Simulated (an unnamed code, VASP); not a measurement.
# Hf32O63 (V_O) in two plane-wave programs

One calculation is typed for both programs; each brings its own data sets. How far apart do they land? The cell is taken from a series of runs on this material, whose earlier steps may have relaxed, scaled, displaced or heated it; both programs get it as it stands.

Method: plane waves, with VASP 6.6.1 beside it; PBE0 form with 20 % exact exchange, in the unnamed code.

## 1. The structure

The cell holds 95 atoms: 32 Hf and 63 O. Cell: a = 10.192 Å, b = 10.355 Å, c = 10.542 Å, α = 90.0°, β = 99.6°, γ = 90.0°. It derives from HfO2 (HfO2 (P2_1/c)). Nearest the centre at fractional (0.536, 0.581, 0.420): Hf25 at 2.14 Å, Hf2 at 2.14 Å, Hf32 at 2.21 Å, O90 at 2.37 Å, O46 at 2.49 Å, O85 at 2.66 Å, O39 at 2.73 Å, O55 at 2.74 Å. The cell carries charge +1.

## 2. The unnamed code: single point, PBE0 form with 20 % exact exchange

The unnamed code runs on its PAW soft_1 files.

A single point takes one fixed geometry, so differences don't come from the geometry; what else differs is listed under the comparison.

input.yaml

```yaml
crystal:
  checkpoint: "../qp1_M1.relax.run"
  host: checkpoint
total_charge: 1
basis:
  ecutwfc: 420
  xc_grid: 2
hamiltonian:
  xc: { preset: pbe0, exx: 0.2 }
  pseudopotentials: { kind: paw, paw: { folder: soft_1 } }
kpoints:
  mp_grid: { grid: [1, 1, 1] }
magnetization:
  spin_polarized: true
  initial_magnetization: 1
  spin_locking: { lock_magnetization: hard }
scf:
  occupations: { method: fixed }
  max_iter: 60
output:
  forces: true
  charged_corrections:
    epsilon: [[5.04, 0.0, 0.14], [0.0, 5.07, 0.0], [0.14, 0.0, 4.75]]
    static_epsilon: [[20.65, 0.0, 1.35], [0.0, 18.84, 0.0], [1.35, 0.0, 15.26]]
    defect_position: [0.535647, 0.581267, 0.420391]
  eigenvalues: true
  eigenstates: { localisation: true }
  efg: {}
checkpoint:
  read: "../qp1_M1.relax.run"
  write: "../qp1_M1.a20.run"
  compress: false
  write_wavefunctions: false
  write_every: 100000
```

Command:

```console
dft run input.yaml --threads 32 --pin off --max-ram 84787MiB --backend cuda --events-out ev --progress --plain --runs-dir out --max-vram 78GiB
```

Numbers of over 12 decimals in the logs are rounded to 6 here.

What it wrote:

```text
Warning: checkpoint.read: hamiltonian.xc differs: saved pbesol, current {"exchange":"pbe","correlation":"pbe","exx":{"coeff":0.2,"omega":null}}; the SCF iterates under this deck's functional from the saved state
crystal.checkpoint: the structure is that of <dir>, a `relax` run, at its step 6: its result, under pbesol at a charge of 1 e; 95 atoms read, 0 with a starting moment; this deck's functional is {"exchange":"pbe","correlation":"pbe","exx":{"coeff":0.2,"omega":null}}; crystal.structure_sha256 for this input is
Hf: output.efg is read without spin–orbit coupling, which moves field gradients at and beside such atoms by some per cent and up to a factor of two; PAW files take it under magnetization.noncollinear and magnetization.spin_orbit
Engine: dft, aarch64-unknown-linux-gnu
Pseudopotentials: kind: paw
Pseudopotential: Hf, paw, valence charge 26, recommended cutoff 420 eV (normal), soft_1/Hf.paw
Pseudopotential: O, paw, valence charge 6, recommended cutoff 420 eV (normal), soft_1/O.paw
Functional definition: unnamed
  parameter a_1 = 0.2
  exchange = (1 - a_1)*pbe_x + a_1*exact_x
  correlation = pbe_c
davidson cushion auto → on  (no smearing: the cushion is to keep the highest requested band from converging to the state above it; pin scf.eigensolver.cushion to override)
[...]
Crystal: 95 atoms, lattice volume = 1096.995 Å³
Basis set: ecut = 420 eV, 21487 PW (Γ), exchange–correlation on 144×144×144 points (8 copies of the dense FFT grid, shifted against one another)
Bands: 726, of which v1, the nominal top of the filled ones, is band 605 counted from 1 (604 counted from 0)
Symmetry: 1 space group operations
Space group: P1 (ITA 1), of the structure as read, at distance tolerance 1.0e-4 Å
Magnetic group: BNS 1.1 (UNI 1), of the structure as read, at distance tolerance 1.0e-4 Å
k-points: 1
Non-local potential: Hf, projectors of the file, l = 0: 3, l = 1: 2, l = 2: 2, l = 3: 3
Non-local potential: O, projectors of the file, l = 0: 2, l = 1: 2, l = 2: 1
PAW form: soft (Blöchl's): semilocal exchange-correlation on the pseudo side does not see the compensation charge
PAW frozen core: Hf, regenerated for the run's functional, and the local potential with it (the file was generated under x = pbe(κ = 0.804, μ = 0.219515), c = pbe(β = 0.066725))
PAW frozen core: O, regenerated for the run's functional, and the local potential with it (the file was generated under x = pbe(κ = 0.804, μ = 0.219515), c = pbe(β = 0.066725))
PAW one-centre angular grid: Hf, 590 points (default); XC on 64 Gauss nodes
PAW one-centre angular grid: O, 110 points (default); XC on 64 Gauss nodes
Initial density: read from a saved state, or passed on in memory by an earlier SCF of this step, an earlier step, the calling program or the single point that the run made first
Starting moments: Σ|m| = 1 μB on 95 of 95 sites; this step starts from the density that it was given
Initial wavefunctions: pseudopotential atomic-orbital guess
[...]
Functional: x = pbe(κ = 0.804, μ = 0.219515), c = pbe(β = 0.066725), warm-up for x = 0.8 pbe(κ = 0.804, μ = 0.219515) + 0.2 exact, c = pbe(β = 0.066725)
iter 1 solved again at ethr=2.84e-4 eV; its pass at ethr=1.00e-1 eV (dr2=3.44e0 eV) is discarded
SCF iter   1: F=—  HF=-539045.534120 eV  |Δ(HF+E_count)|=         —  Δρ=9.07e-3 (↑9.07e-3 ↓9.06e-3)  dr2=2.89e0  dr2_m=7.97e-5  M=1.000 μB ∫|m|=1.036 μB  Hψ=10923  reapply=2
preconditioner: auto → none  [insulator: Δε(μ)=1.721 eV  Ē_g=18.179 eV  n_scr=410 (ndim 8)  ℏωp=37.9 eV  f_vac=0.075]
iter 2 solved again at ethr=3.66e-6 eV; its pass at ethr=2.39e-4 eV (dr2=4.42e-2 eV) is discarded
SCF iter   2: F=—  HF=-539044.798641 eV  |Δ(HF+E_count)|=   7.35e-1  Δρ=1.01e-3 (↑1.01e-3 ↓1.00e-3)  dr2=3.96e-2  dr2_m=4.44e-5  M=1.000 μB ∫|m|=1.037 μB  Hψ=7404
eigensolver tolerance schedule: the retry pair's looser diagonalisation over-reported the residual by 0.12 of it (diagonalisation noise at 0.12 of the residual, at the tolerance the schedule requests for it); recorded, not acted on — ethr = c·dr2/N_el stays at c = 1.0e-1
[...]
hybrid outer 1: dexx = +4.136e-1 eV, tail = 7.26e-3 eV
[...]
SCF iter   9: F=-538993.386903 eV  HF=-538993.386903 eV  |Δ(HF+E_count)|=  5.82e-10  Δρ=6.59e-8 (↑6.59e-8 ↓5.83e-8)  dr2=6.58e-11  dr2_m=1.05e-11  M=1.000 μB ∫|m|=1.047 μB sched 1.00e-12)  Hψ=3307
SCF 3 converged in 9 iterations: F = -538993.386903 eV  dr2 = 6.58e-11
  Residual-converged pass: ⟨swp⟩=3.0  Hψ=3192  notcnv=0  max |occ|·‖R‖ = 2.6e-7 eV (tolerance 2.7e-7 eV)  dr2=6.72e-11  dr2_m=1.05e-11  dr2_onsite=1.70e-11  max |Δocc| = 0.0e0
hybrid outer 2: dexx = +4.020e-5 eV, tail = 5.47e-7 eV, Δε = 2.79e-3 eV (about 5.62e-5 eV left of the loop's levels), ΔF = 2.91e-3 eV/Å (tail 6.24e-4)
this state was not tested for a lower state beside it, because the functional holds exact exchange (a hybrid, or Hartree-Fock), whose exchange loop this test does not read (fock_operator); the stability check (scf.self_checks: high) cannot read this state: a pseudopotential is PAW: the check reads norm-conserving sets alone
hybrid SCF converged: 2 outer / 15 inner (+6 warm-up), last move |dexx| = 4.02e-5 eV, tail = 5.47e-7 eV
Magnetization: 1.0000 μB (605.0000 up, 604.0000 down)
Absolute magnetization: 1.0478 μB (∫|ρ↑−ρ↓|, with the PAW one-centre terms)
Spin contamination: 0.0014 ħ² per cell (⟨S²⟩ above its minimum at these occupations)
Per-site moments (μB) at R_I (Å): [(0.000193046, 0.835114), (0.047205, 0.836050), (0.000400912, 0.838958), (4.2501036024699254e-5, 0.842464), (0.00650796, 0.860989), (4.3095685560518686e-5, 0.882514), (-4.129054879079997e-6, 0.880379), (0.00445809, 0.884431), (3.6204430443781016e-5, 0.84
Free energy (F): -538993.386899 eV
Frozen-core exchange: fock
Harris-Foulkes:  -538993.386899 eV  (|F-HF|=2.33e-10)
Internal energy: -538993.386899 eV  (E = F + TS)
E sigma→0 (E₀):  -538993.386899 eV
Fermi energy:    14.744758 (↑ 14.744758, ↓ 11.904063) eV
--- Per-component energies (eV) ---
  E_band       = -4161.573929
  E_kinetic    = 23578.550597
  E_local      = -236275.215182  (includes V_loc(G=0)·N_el)
  E_nonlocal   = 4945.159427
  E_hartree    = 112342.999797
  E_xc         = -10616.663680
  E_vxc        = -11338.288989  (∫ρ·V_xc dr)
  E_exx        = -4342.412237  (= α·E_x^exact, valence–valence)
  E_paw        = -254361.894008  (= ΣΔE_a)
  E_vpaw       = -1072.991337  (= ΣTr[D̂ρ^β])
  E_aug_tail   = 0.050776  (compensation charges beyond the density's cutoff)
  E_ewald      = -174291.452854
  E_core_change = 27.490462  (= ΣΔE_core)
  E_smearing   = -0.000000  (= −TS)
  E_closure    = 0.000002  (closes the sum)
  E_deformation_potential = 22.315296  (in the stress; not in F)
  Σ components = -538993.386899   (vs F -538993.386899, Δ=0.00e0)
--- Forces (eV/Å), atoms counted from 1 ---
  atom   1  Hf    -0.12029516     0.05339424    -0.05442976
  atom   2  Hf     0.17017363     0.11366235     0.02602429
  atom   3  Hf     0.12161197    -0.06427650     0.03175862
  atom   4  Hf    -0.12142892    -0.06365608    -0.05772355
  atom   5  O      0.01910571     0.00487922     0.00397448
  atom   6  O     -0.00682505     0.00815727    -0.00423336
  [... 89 more lines of this table ...]
  max |Σ_I F_I| component: 6.21e-5 eV/Å
--- PAW observables at the nuclei: V_zz in 10²¹ V/m², potentials from the cell's mean, atoms counted from 1 ---
  atom   1  Hf V_zz =   +11.838321   η = 0.1524   by run symmetry: allowed
            electrostatic potential = -14185.431092 V   contact ρ = 8660018.820604 e/Å³   contact ρ_s (e/Å³): all electrons -0.016244, valence -0.015972
  atom   2  Hf V_zz =   +32.613409   η = 0.4223   by run symmetry: allowed
            electrostatic potential = -14185.226285 V   contact ρ = 8660019.373710 e/Å³   contact ρ_s (e/Å³): all electrons +5.045455, valence +5.010042
  atom   3  Hf V_zz =   +13.679874   η = 0.0692   by run symmetry: allowed
            electrostatic potential = -14185.399477 V   contact ρ = 8660016.675600 e/Å³   contact ρ_s (e/Å³): all electrons +0.101043, valence +0.100722
  [... 184 more lines of this table ...]
--- Charged-cell corrections in eV (Makov–Payne, q = +1.000 e, ε = [[5.040, 0.000, 0.140], [0.000, 5.070, 0.000], [0.140, 0.000, 4.750]] of the electrons, [[20.650, 0.000, 1.350], [0.000, 18.840, 0.000], [1.350, 0.000, 15.260]] with the ions) ---
  F (periodic)     = -538993.386899  (uncorrected; the corrections below are reported, never added to it)
  E_corr1          = +0.400503  (monopole, q²α_M/2ε̄L, of the cell on which ε is isotropic)
  F Makov-Payne    = n/a  (the rows are of the electrons' constant alone; dft place-levels tells what screens the charge)
  no potential alignment in this run, which stands beside a crystal: run the host's input off dft write-host-input, and read the two finished runs by dft place-levels (neither reads a slab, a wire or a sheet, whose cell leaves a vacuum)
--- Band table (eV) ---
  k-point 0 ↑: bands = ["-50.7626", "-50.6901", "-50.6082", "-50.5955", "-50.5779", "-50.5516", "-50.5491", "-50.5377", "-50.5306", "-50.5280", "-50.5254", "-50.5229", "-50.5229", "-50.5152", "-50.514
  k-point 0 ↓: bands = ["-50.7168", "-50.6236", "-50.6061", "-50.5924", "-50.5520", "-50.5483", "-50.5366", "-50.5300", "-50.5271", "-50.5258", "-50.5245", "-50.5219", "-50.5202", "-50.5142", "-50.514
```

It took 28 s on 1 × NVIDIA GB200 (shared by up to 2 runs) with 32 threads of Arm Neoverse V2, shared host; peak memory 3 GiB.

## 3. VASP: single point, PBE0 form with 20 % exact exchange

The same cell, functional and mesh now go to VASP, with its own data sets.

Lines of VASP's logs that name or quote its potential files are left out.

The run reads the wave functions of an earlier VASP run, which isn't shown here.

INCAR

```
SYSTEM = Hf32O63
PREC = Accurate
ENCUT = 520
EDIFF = 1E-06
NELM = 100
ISMEAR = 0
SIGMA = 0.01
LREAL = Auto
ALGO = Normal
LHFCALC = .TRUE.
AEXX = 0.2
GGA = PE
LASPH = .TRUE.
NELECT = 697
NBANDS = 415
ISPIN = 2
MAGMOM = 0 0.05 0 0 0 0 0 -0 0 0 0 0 0 0 -0 0 0 -0 0 0 0 0 0 0 0.03 0 0 0 0 0 0 0.04 0.01 0 -0 0 0 0 0 -0 0 0 0 0 0 0.01 0 0 0 0 0 0 -0 -0 0.01 -0 0 0 0 -0 0 0 -0 -0 0 0 -0 0 -0 0 0 -0 -0 0 0 0.01 -0 0 0 0 -0 -0 -0 0.01 0.02 0 0 0 0 0.02 0 0.01 0 0 0
LMAXMIX = 4
PRECFOCK = Fast
LORBIT = 11
LWAVE = .FALSE.
LCHARG = .FALSE.
ISIF = 2
NUPDOWN = 1
```

POSCAR

```
Hf32O63
1.0
   10.1921241429      0.0000000000     -0.0032967114
    0.0000000000     10.3550610872      0.0000000000
   -1.7563542387      0.0000000000     10.3946742571
Hf O
32 63
Direct
    0.1376600000      0.2264500000      0.3533700000
    0.3526900000      0.4749800000      0.3946100000
    0.3619800000      0.2719300000      0.1451100000
[... 3 atom lines left out ...]
    0.3622700000      0.2724300000      0.6454500000
[... 1 atom line left out ...]
    0.1382100000      0.7292200000      0.3546300000
    0.3619900000      0.9786700000      0.3967400000
    0.3611900000      0.7699100000      0.1471900000
    0.1388700000      0.5212800000      0.1035200000
[... 2 atom lines left out ...]
    0.3624500000      0.7715000000      0.6453800000
    0.1371300000      0.5228900000      0.6049900000
    0.6386700000      0.2290900000      0.3538200000
    0.8611200000      0.4776900000      0.3949600000
[... 4 atom lines left out ...]
    0.8628900000      0.2709600000      0.6462500000
    0.6386200000      0.0227900000      0.6042500000
    0.6436600000      0.7358300000      0.3507900000
[... 2 atom lines left out ...]
    0.6390700000      0.5206000000      0.1039100000
    0.6393400000      0.7293900000      0.8538000000
[... 1 atom line left out ...]
    0.8602600000      0.7726400000      0.6460800000
    0.6414600000      0.5173000000      0.6099800000
    0.2226700000      0.3706800000      0.4891400000
[... 2 atom lines left out ...]
    0.2224400000      0.3775700000      0.2398500000
[... 1 atom line left out ...]
    0.4659600000      0.4160800000      0.0761800000
    0.4676100000      0.3401300000      0.3270300000
[... 6 atom lines left out ...]
    0.4650200000      0.4216800000      0.5728700000
[... 2 atom lines left out ...]
    0.2239200000      0.8707300000      0.4904800000
    0.2770100000      0.6193400000      0.2613800000
    0.2771200000      0.6293300000      0.0105700000
    0.2256300000      0.8784900000      0.2404000000
[... 1 atom line left out ...]
    0.4664000000      0.9146600000      0.0803200000
    0.4646600000      0.8255400000      0.3350300000
[... 2 atom lines left out ...]
    0.2753900000      0.6221000000      0.7595900000
    0.2765500000      0.6282000000      0.5094100000
[... 2 atom lines left out ...]
    0.4645300000      0.9203000000      0.5803300000
[... 2 atom lines left out ...]
    0.7219700000      0.3724500000      0.4901300000
[... 2 atom lines left out ...]
    0.7241800000      0.3786200000      0.2397200000
[... 7 atom lines left out ...]
    0.7248000000      0.3787200000      0.7414600000
    0.5362100000      0.1704200000      0.6702100000
    0.9621300000      0.4209100000      0.5796700000
[... 2 atom lines left out ...]
    0.7250400000      0.8736000000      0.4902400000
    0.7777800000      0.6212500000      0.2595900000
[... 1 atom line left out ...]
    0.7225300000      0.8774300000      0.2406400000
    0.5329900000      0.6604200000      0.1801500000
[... 3 atom lines left out ...]
    0.7776200000      0.6207900000      0.7603700000
    0.7601400000      0.6295400000      0.5053700000
    0.7234400000      0.8796200000      0.7396500000
    0.5361100000      0.6673800000      0.6669500000
[... 2 atom lines left out ...]
    0.5350900000      0.5844600000      0.9221600000
```

KPOINTS

```
Automatic mesh
0
Gamma
1 1 1
0 0 0
```

The projector-augmented-wave data sets are Hf_pv and O (PBE family, release 64).

Command:

```console
export OMP_NUM_THREADS=3
mpirun -np 1 vasp_gam
```

What it wrote:

```text
[banner, memory and clock lines left out]
running    1 mpi-ranks, on    1 nodes
[...]
Offloading initialized ...    1 GPUs detected
[...]
LDA part: xc-table for (Slater+PW92), standard interpolation
 found WAVECAR, reading the header
 POSCAR, INCAR and KPOINTS ok, starting setup
[...]
reading WAVECAR
 the WAVECAR file was read successfully
 initial charge from wavefunction
 entering main loop
       N       E                     dE             d eps       ncg     rms          rms(c)
DAV:   1    -0.117863904678E+04   -0.11786E+04   -0.16031E+01  1768   0.755E+00    0.116E+01
DAV:   2    -0.117862944463E+04    0.96021E-02   -0.86143E-01  1848   0.175E+00    0.688E+00
DAV:   3    -0.117851429626E+04    0.11515E+00   -0.33914E-01  1864   0.944E-01    0.524E+00
DAV:   4    -0.117850497280E+04    0.93235E-02   -0.58081E-02  1896   0.398E-01    0.421E+00
[...]
DAV:  13    -0.117849880154E+04   -0.23107E-05   -0.37891E-07  1040   0.127E-03    0.458E-02
DAV:  14    -0.117849880293E+04   -0.13948E-05   -0.13792E-07  1024   0.769E-04    0.271E-02
DAV:  15    -0.117849880375E+04   -0.82103E-06   -0.67736E-08   992   0.560E-04
   1 F= -.11784988E+04 E0= -.11784988E+04  d E =-.171783E-16  mag=     1.0000
```

From OUTCAR (step 3):

```text
  FREE ENERGIE OF THE ION-ELECTRON SYSTEM (eV)
  ---------------------------------------------------
  free  energy   TOTEN  =     -1178.4988037545 eV

  energy  without entropy=    -1178.4988037545  energy(sigma->0) =    -1178.49880375

 magnetization (x)
# of ion       s       p       d       tot
------------------------------------------
    1       -0.000   0.000   0.000   0.000
    2        0.013   0.037   0.102   0.151
    3        0.000   0.000   0.001   0.001
    4        0.000  -0.000   0.000   0.000
    5        0.000  -0.000   0.000   0.000
    6        0.000   0.000  -0.000   0.000
    7        0.001   0.001   0.004   0.007
    8       -0.000   0.000  -0.000  -0.000
    9        0.000   0.000   0.001   0.001
   10        0.000   0.000   0.003   0.003
   11        0.000   0.000   0.001   0.002
   12        0.000   0.000   0.000   0.001
   13        0.000   0.000   0.000   0.000
[...]
--------------------------------------------------
tot          0.047   0.175   0.280   0.503
```

Harder data sets than Hf_pv exist (the GW ones), and pressures, volumes and forces can shift noticeably with them.

## 4. Differences

Known differences besides the potentials themselves: exact exchange at q = 0 is treated differently, which shows on coarse meshes; VASP keeps PBE cores, the unnamed code makes them for the functional; fixed occupations in the unnamed code, narrow Gaussian smearing in VASP; the cutoff is 420 eV in the unnamed code and 520 eV in VASP (PREC = Accurate, projectors in real space); VASP takes a coarser grid for exact exchange (PRECFOCK = Fast); site moments are counted in spheres of each program's own size. Total energies have different zeros and are not compared.

Compared:

| quantity | unnamed code | VASP | difference |
| --- | --- | --- | --- |
| total moment, fixed by the input (μB) | 1.00 | 1.00 | 0.00 |
| moment on Hf2 (μB) | 0.05 | 0.15 | -0.10 |
| moment on Hf32 (μB) | 0.04 | 0.12 | -0.08 |
| moment on Hf25 (μB) | 0.03 | 0.10 | -0.07 |

Forces on 9 of the 95 atoms, those with the largest forces and the largest differences (eV/Å; atoms numbered as in POSCAR):

| atom | unnamed code x, y, z | VASP x, y, z |
| --- | --- | --- |
| Hf2 | 0.170, 0.114, 0.026 | 0.059, -0.038, 0.053 |
| Hf4 | -0.121, -0.064, -0.058 | -0.195, -0.021, -0.125 |
| Hf12 | -0.128, -0.055, -0.068 | -0.204, -0.015, -0.136 |
| Hf22 | 0.123, 0.061, 0.057 | 0.196, 0.018, 0.118 |
| Hf23 | 0.127, -0.081, 0.068 | 0.202, -0.045, 0.139 |
| Hf25 | -0.169, 0.012, -0.030 | -0.109, 0.122, -0.149 |
| Hf26 | 0.118, 0.073, 0.050 | 0.193, 0.033, 0.122 |
| Hf28 | -0.125, -0.070, -0.056 | -0.194, -0.049, -0.117 |
| Hf31 | 0.120, -0.030, 0.065 | 0.196, 0.046, 0.159 |

The forces differ by 46 meV/Å r.m.s., which is 55.4 % of the r.m.s. force of 0.082 eV/Å (both taken over all components). The cell carries a charge of +1 e against a uniform background, so its pressure also hangs on how the neutralising background is counted, and in a defect's cell a gap may be the spacing between its levels. The total moments and the pattern agree; the site moments differ because the programs count them in spheres of different size.

## 5. Summary of results

* r.m.s. force difference (single point, PBE0 form with 20 % exact exchange): 46 meV/Å

The r.m.s. force difference is 46 meV/Å (single point, PBE0 form with 20 % exact exchange), beyond the 12 meV/Å picked in this series as the mark of a large difference. The data sets hold unlike numbers of valence electrons (1209 in the unnamed code and 697 in VASP), so part of the differences may come from the potentials. What causes the difference of the single point, PBE0 form with 20 % exact exchange pair stays open here. Such differences can come from data sets, numerical settings and the points named under the comparisons, not from the functional's error against experiment.

[Lines on the potential files, build, host, timing and source positions are cut from VASP's logs without a mark.]

[Logs are printed without paths, hosts, clocks, repeated set-up lines and the standing remarks that a program may print on its own settings, such as how far it seeks lower states.]

[Hosts, paths, dates, database ids (printed as entryN), source tags and the programs' standing remarks are cut or masked in the printed files.]

[VASP runs that did not converge can be left out without a line of their own.]
